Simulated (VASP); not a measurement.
# Lattice of LaGePt, functional by functional, part 2 of 2

Aim: relax LaGePt at several levels of theory and compare the cells. The starting structure is a computed structure from the Materials Project. The first relaxation on each setting starts from this cell expanded by 3 % in volume.

VASP 6.6.1.

Results so far: PBEsol 22.39 Å³ an atom; LDA 21.94 Å³ an atom.

## Step 4: Relaxation with PBE

Level of this step: PBE; plane waves and PAW (Pt, La, Ge_d) (VASP).

PBE, the usual starting point, adds the gradient of the density. This run starts from the cell of an earlier relaxation, which isn't shown; the restart sets up the plane waves anew.

The input, INCAR:

```
SYSTEM = LaGePt
PREC = Accurate
ENCUT = 450
EDIFF = 1E-06
NELM = 100
ISMEAR = 1
SIGMA = 0.15
LREAL = .FALSE.
ALGO = Normal
GGA = PE
NBANDS = 43
LASPH = .TRUE.
LORBIT = 11
LWAVE = .FALSE.
LCHARG = .FALSE.
KPAR = 8
IBRION = 2
NSW = 50
ISIF = 3
EDIFFG = -0.006
```

The input, POSCAR:

```
LaGePt
1.0
   -2.1479874899      2.1479874899      7.5791151260
    2.1479874899     -2.1479874899      7.5791151260
    2.1479874899      2.1479874899     -7.5791151260
Pt La Ge
2 2 2
Direct
    0.0850283035      0.0850283035      0.0000000000
    0.8350283035      0.3350283035      0.5000000000
    0.4996412623      0.4996412623      0.0000000000
    0.2496412623      0.7496412623      0.5000000000
    0.9193294342      0.9193294342      0.0000000000
    0.6693294342      0.1693294342      0.5000000000
```

The input, KPOINTS:

```
Automatic mesh
0
Gamma
10 10 10
0 0 0
```

Potentials, in the order of the species: Pt, La and Ge_d (PBE family, release 64).

Run with:

```console
> mpirun -np 8 vasp_std
```

The program printed:

```text
[banner, memory and clock lines left out]
running    8 mpi-ranks, on    1 nodes
[...]
[... a notice as in an earlier step ...]

 LDA part: xc-table for (Slater+PW92), standard interpolation
 POSCAR, INCAR and KPOINTS ok, starting setup
[...]
entering main loop
       N       E                     dE             d eps       ncg     rms          rms(c)
DAV:   1     0.748762633716E+03    0.74876E+03   -0.26417E+04  9506   0.296E+03
DAV:   2     0.168230220703E+03   -0.58053E+03   -0.55335E+03 10388   0.653E+02
DAV:   3    -0.274452555273E+00   -0.16850E+03   -0.16379E+03 12044   0.257E+02
DAV:   4    -0.341971457659E+02   -0.33923E+02   -0.32817E+02 15307   0.901E+01
[...]
DAV:  12    -0.375887507329E+02    0.33223E-04   -0.25203E-04 16160   0.917E-02    0.150E-02
DAV:  13    -0.375887541049E+02   -0.33720E-05   -0.28037E-05 13952   0.355E-02    0.483E-03
DAV:  14    -0.375887536288E+02    0.47610E-06   -0.47500E-06 10280   0.150E-02
   1 F= -.37588754E+02 E0= -.37587986E+02  d E =-.375888E+02
[...]
N       E                     dE             d eps       ncg     rms          rms(c)
DAV:   1    -0.375887778457E+02   -0.23741E-04   -0.17553E-03 12656   0.277E-01    0.336E-02
DAV:   2    -0.375887632285E+02    0.14617E-04   -0.23368E-04 15176   0.144E-01    0.135E-02
DAV:   3    -0.375887613236E+02    0.19049E-05   -0.16722E-05 14960   0.373E-02    0.693E-03
DAV:   4    -0.375887605681E+02    0.75542E-06   -0.25055E-06  8824   0.144E-02
   2 F= -.37588761E+02 E0= -.37587999E+02  d E =-.693936E-05
 trial-energy change:   -0.000007  1 .order   -0.000005   -0.000010   -0.000000
 step:   1.0149(harm=  1.0149)  dis= 0.00025  next Energy=   -37.588758 (dE=-0.483E-05)
 reached required accuracy - stopping structural energy minimisation
```

It took 4 min on 8 MPI ranks of Intel Xeon Platinum 8124M at 3.00GHz (Skylake/Cascade Lake), shared host; peak memory 6.7 GiB; 32 min of CPU time.

OUTCAR, selected parts (step 4):

```text
  Total        0.0279981      0.0279981      0.0270610      0.0000000      0.0000000      0.0000000
  in kB        0.3207652      0.3207652      0.3100283      0.0000000      0.0000000      0.0000000
  external PRESSURE =       0.3171863 kB  Pullay stress =       0.0000000 kB

 POSITION                                       TOTAL-FORCE (eV/Angst)
 -----------------------------------------------------------------------------------
      0.00000      0.00000      1.28906         0.000000     -0.000000      0.003132
      0.00000      2.14782      5.07845        -0.000000      0.000000      0.003132
      2.14782      2.14782     -0.00578         0.000000     -0.000000     -0.005668
      2.14782      0.00000      3.78361        -0.000000      0.000000     -0.005668
      2.14782      2.14782      6.35610        -0.000000      0.000000      0.002536
      0.00000      2.14782      2.56671         0.000000     -0.000000      0.002536
 -----------------------------------------------------------------------------------
    total drift:                                0.000001      0.000001     -0.004665

  FREE ENERGIE OF THE ION-ELECTRON SYSTEM (eV)
  ---------------------------------------------------
  free  energy   TOTEN  =       -37.5887605681 eV

  energy  without entropy=      -37.5864747645  energy(sigma->0) =      -37.58799863

[... 2 parts as in an earlier step ...]

[... 2 further parts left out ...]
[key lines of the parts left out:]
E-fermi :   8.2205
```

With PBE the relaxed cell holds 23.308 Å³ an atom, +1.26 % against the starting cell, with a = 4.296 Å and c = 15.158 Å. That is +4.11 % from PBEsol.

## Step 5: Relaxation with PBEsol + D3(BJ)

D3 with Becke-Johnson damping keeps a finite attraction at short range. This run starts from the cell of an earlier relaxation, which isn't shown and was stopped at its time limit.

INCAR: that of step 4 with these lines changed.

```diff
@@ -9,3 +9,4 @@
 ALGO = Normal
-GGA = PE
+GGA = PS
+IVDW = 12
 NBANDS = 43
```

The input, POSCAR:

```
LaGePt
1.0
   -2.0896973128      2.0896973128      7.4312432310
    2.0896973128     -2.0896973128      7.4312432310
    2.0896973128      2.0896973128     -7.4312432310
Pt La Ge
2 2 2
Direct
    0.0848864619      0.0848864619      0.0000000000
    0.8348864619      0.3348864619      0.5000000000
    0.4996859336      0.4996859336      0.0000000000
    0.2496859336      0.7496859336      0.5000000000
    0.9194266045      0.9194266045      0.0000000000
    0.6694266045      0.1694266045      0.5000000000
```

KPOINTS is that of step 4.

Run with:

```console
> mpirun -np 8 vasp_std
```

The program printed:

```text
[banner, memory and clock lines left out]
running    8 mpi-ranks, on    1 nodes
[...]
[... a notice as in an earlier step ...]

 [... a notice as in an earlier step ...]

 LDA part: xc-table for (Slater+PW92), standard interpolation
 POSCAR, INCAR and KPOINTS ok, starting setup
[...]
entering main loop
       N       E                     dE             d eps       ncg     rms          rms(c)
DAV:   1     0.753228508487E+03    0.75323E+03   -0.26096E+04  9477   0.303E+03
DAV:   2     0.167875434417E+03   -0.58535E+03   -0.55654E+03 10332   0.664E+02
DAV:   3    -0.372911113075E+01   -0.17160E+03   -0.16655E+03 12260   0.260E+02
DAV:   4    -0.384493167393E+02   -0.34720E+02   -0.33678E+02 15354   0.925E+01
[...]
DAV:  13    -0.409793561806E+02   -0.49304E-05   -0.44767E-05 15624   0.465E-02    0.637E-03
DAV:  14    -0.409793574363E+02   -0.12557E-05   -0.97004E-06 14304   0.188E-02    0.423E-03
DAV:  15    -0.409793583474E+02   -0.91116E-06   -0.98467E-06 12840   0.160E-02
   1 F= -.44178132E+02 E0= -.44177138E+02  d E =-.441781E+02
[... from here on, the cycles between the ionic steps are left out ...]
   2 F= -.44178368E+02 E0= -.44177382E+02  d E =-.236824E-03
   3 F= -.44178377E+02 E0= -.44177389E+02  d E =-.244936E-03
   4 F= -.44178451E+02 E0= -.44177497E+02  d E =-.748096E-04
   5 F= -.44178478E+02 E0= -.44177548E+02  d E =-.101294E-03
   6 F= -.44178481E+02 E0= -.44177564E+02  d E =-.104543E-03
   7 F= -.44178482E+02 E0= -.44177573E+02  d E =-.118717E-05
   8 F= -.44178505E+02 E0= -.44177591E+02  d E =-.238477E-04
   9 F= -.44178521E+02 E0= -.44177599E+02  d E =-.160821E-04
  10 F= -.44178522E+02 E0= -.44177585E+02  d E =-.173860E-04
  11 F= -.44178527E+02 E0= -.44177595E+02  d E =-.218007E-04
  12 F= -.44178526E+02 E0= -.44177599E+02  d E =-.215362E-04
  13 F= -.44178532E+02 E0= -.44177582E+02  d E =-.597303E-05
 trial-energy change:   -0.000006  1 .order   -0.000009   -0.000022    0.000003
 step:   0.8285(harm=  0.8285)  dis= 0.00065  next Energy=   -44.178536 (dE=-0.967E-05)
 reached required accuracy - stopping structural energy minimisation
```

It took 17 min on 8 MPI ranks; peak memory 6.8 GiB; 2.2 h of CPU time.

OUTCAR, selected parts (step 5):

```text
 Edisp (eV)   -3.19951

 Edisp (eV)   -3.19967

  Total       0.01161     0.01161     0.01835     0.00000     0.00000     0.00000
  in kB       0.14338     0.14338     0.22661     0.00000     0.00000     0.00000
  external pressure =        0.17 kB  Pullay stress =        0.00 kB

 POSITION                                       TOTAL-FORCE (eV/Angst)
 -----------------------------------------------------------------------------------
      2.08799      2.08799     -6.18392         0.000000     -0.000000      0.001515
      0.00000      2.08799      4.97827        -0.000000      0.000000      0.001515
      0.00000      0.00000      7.44080        -0.000000     -0.000000     -0.000181
      2.08799      0.00000      3.72007        -0.000000     -0.000000     -0.000181
      0.00000      0.00000     13.68556        -0.000000     -0.000000     -0.001334
      0.00000      2.08799      2.52337        -0.000000     -0.000000     -0.001334
 -----------------------------------------------------------------------------------
    total drift:                                0.000003      0.000003      0.003276

  FREE ENERGIE OF THE ION-ELECTRON SYSTEM (eV)
  ---------------------------------------------------
  free  energy   TOTEN  =       -44.1785324545 eV

  energy  without entropy=      -44.1756811092  energy(sigma->0) =      -44.17758201

[... 2 parts as in an earlier step ...]

[... 2 further parts left out ...]
[key lines of the parts left out:]
E-fermi :   8.9169
```

Logs of long relaxations may skip ionic steps without a mark.

With PBEsol + D3(BJ) the relaxed cell holds 21.628 Å³ an atom, -6.04 % against the starting cell, with a = 4.176 Å and c = 14.883 Å. That is -3.39 % from PBEsol.

## Step 6: All runs side by side

```
          level  volume (Å³/atom)  against the starting cell (%)   a (Å)    c (Å)  pressure left (GPa)  core minutes
         PBEsol            22.387                          -2.74  4.2383  14.9553                 0.01         243.0
            LDA            21.936                           -4.7  4.2078  14.8666                 0.02         177.0
            PBE            23.308                           1.26  4.2956  15.1575                 0.03         206.0
PBEsol + D3(BJ)            21.628                          -6.04   4.176  14.8829                 0.02         336.0
```

Core minutes are wall time times ranks, summed over the relaxations behind a row (those for a bulk modulus apart), on shared hosts.

## Step 7: Outcome

```yaml
volume_pbesol: 22.39 Å³/atom
volume_lda: 21.94 Å³/atom
volume_pbe: 23.31 Å³/atom
volume_pbesol_d3_bj: 21.63 Å³/atom
```

Across 4 levels the volume of LaGePt spans 7.8 %, from 21.63 Å³ an atom (PBEsol + D3(BJ)) to 23.31 Å³ (PBE). Adding D3(BJ) to PBEsol changes the volume by -3.4 %. Spin-orbit coupling is left out of all runs, which can matter with elements this heavy. All runs keep the symmetry of the start, so they can't find a distortion of lower symmetry. Further runs on this material are not shown.

[Lines on the potential files, build, host, timing and source positions are cut from VASP's logs without a mark.]

[Logs are printed without paths, hosts, clocks, repeated set-up lines and the standing remarks that a program may print on its own settings, such as how far it seeks lower states.]

[Hosts, paths, dates, database ids (printed as entryN), source tags and the programs' standing remarks are cut or masked in the printed files.]
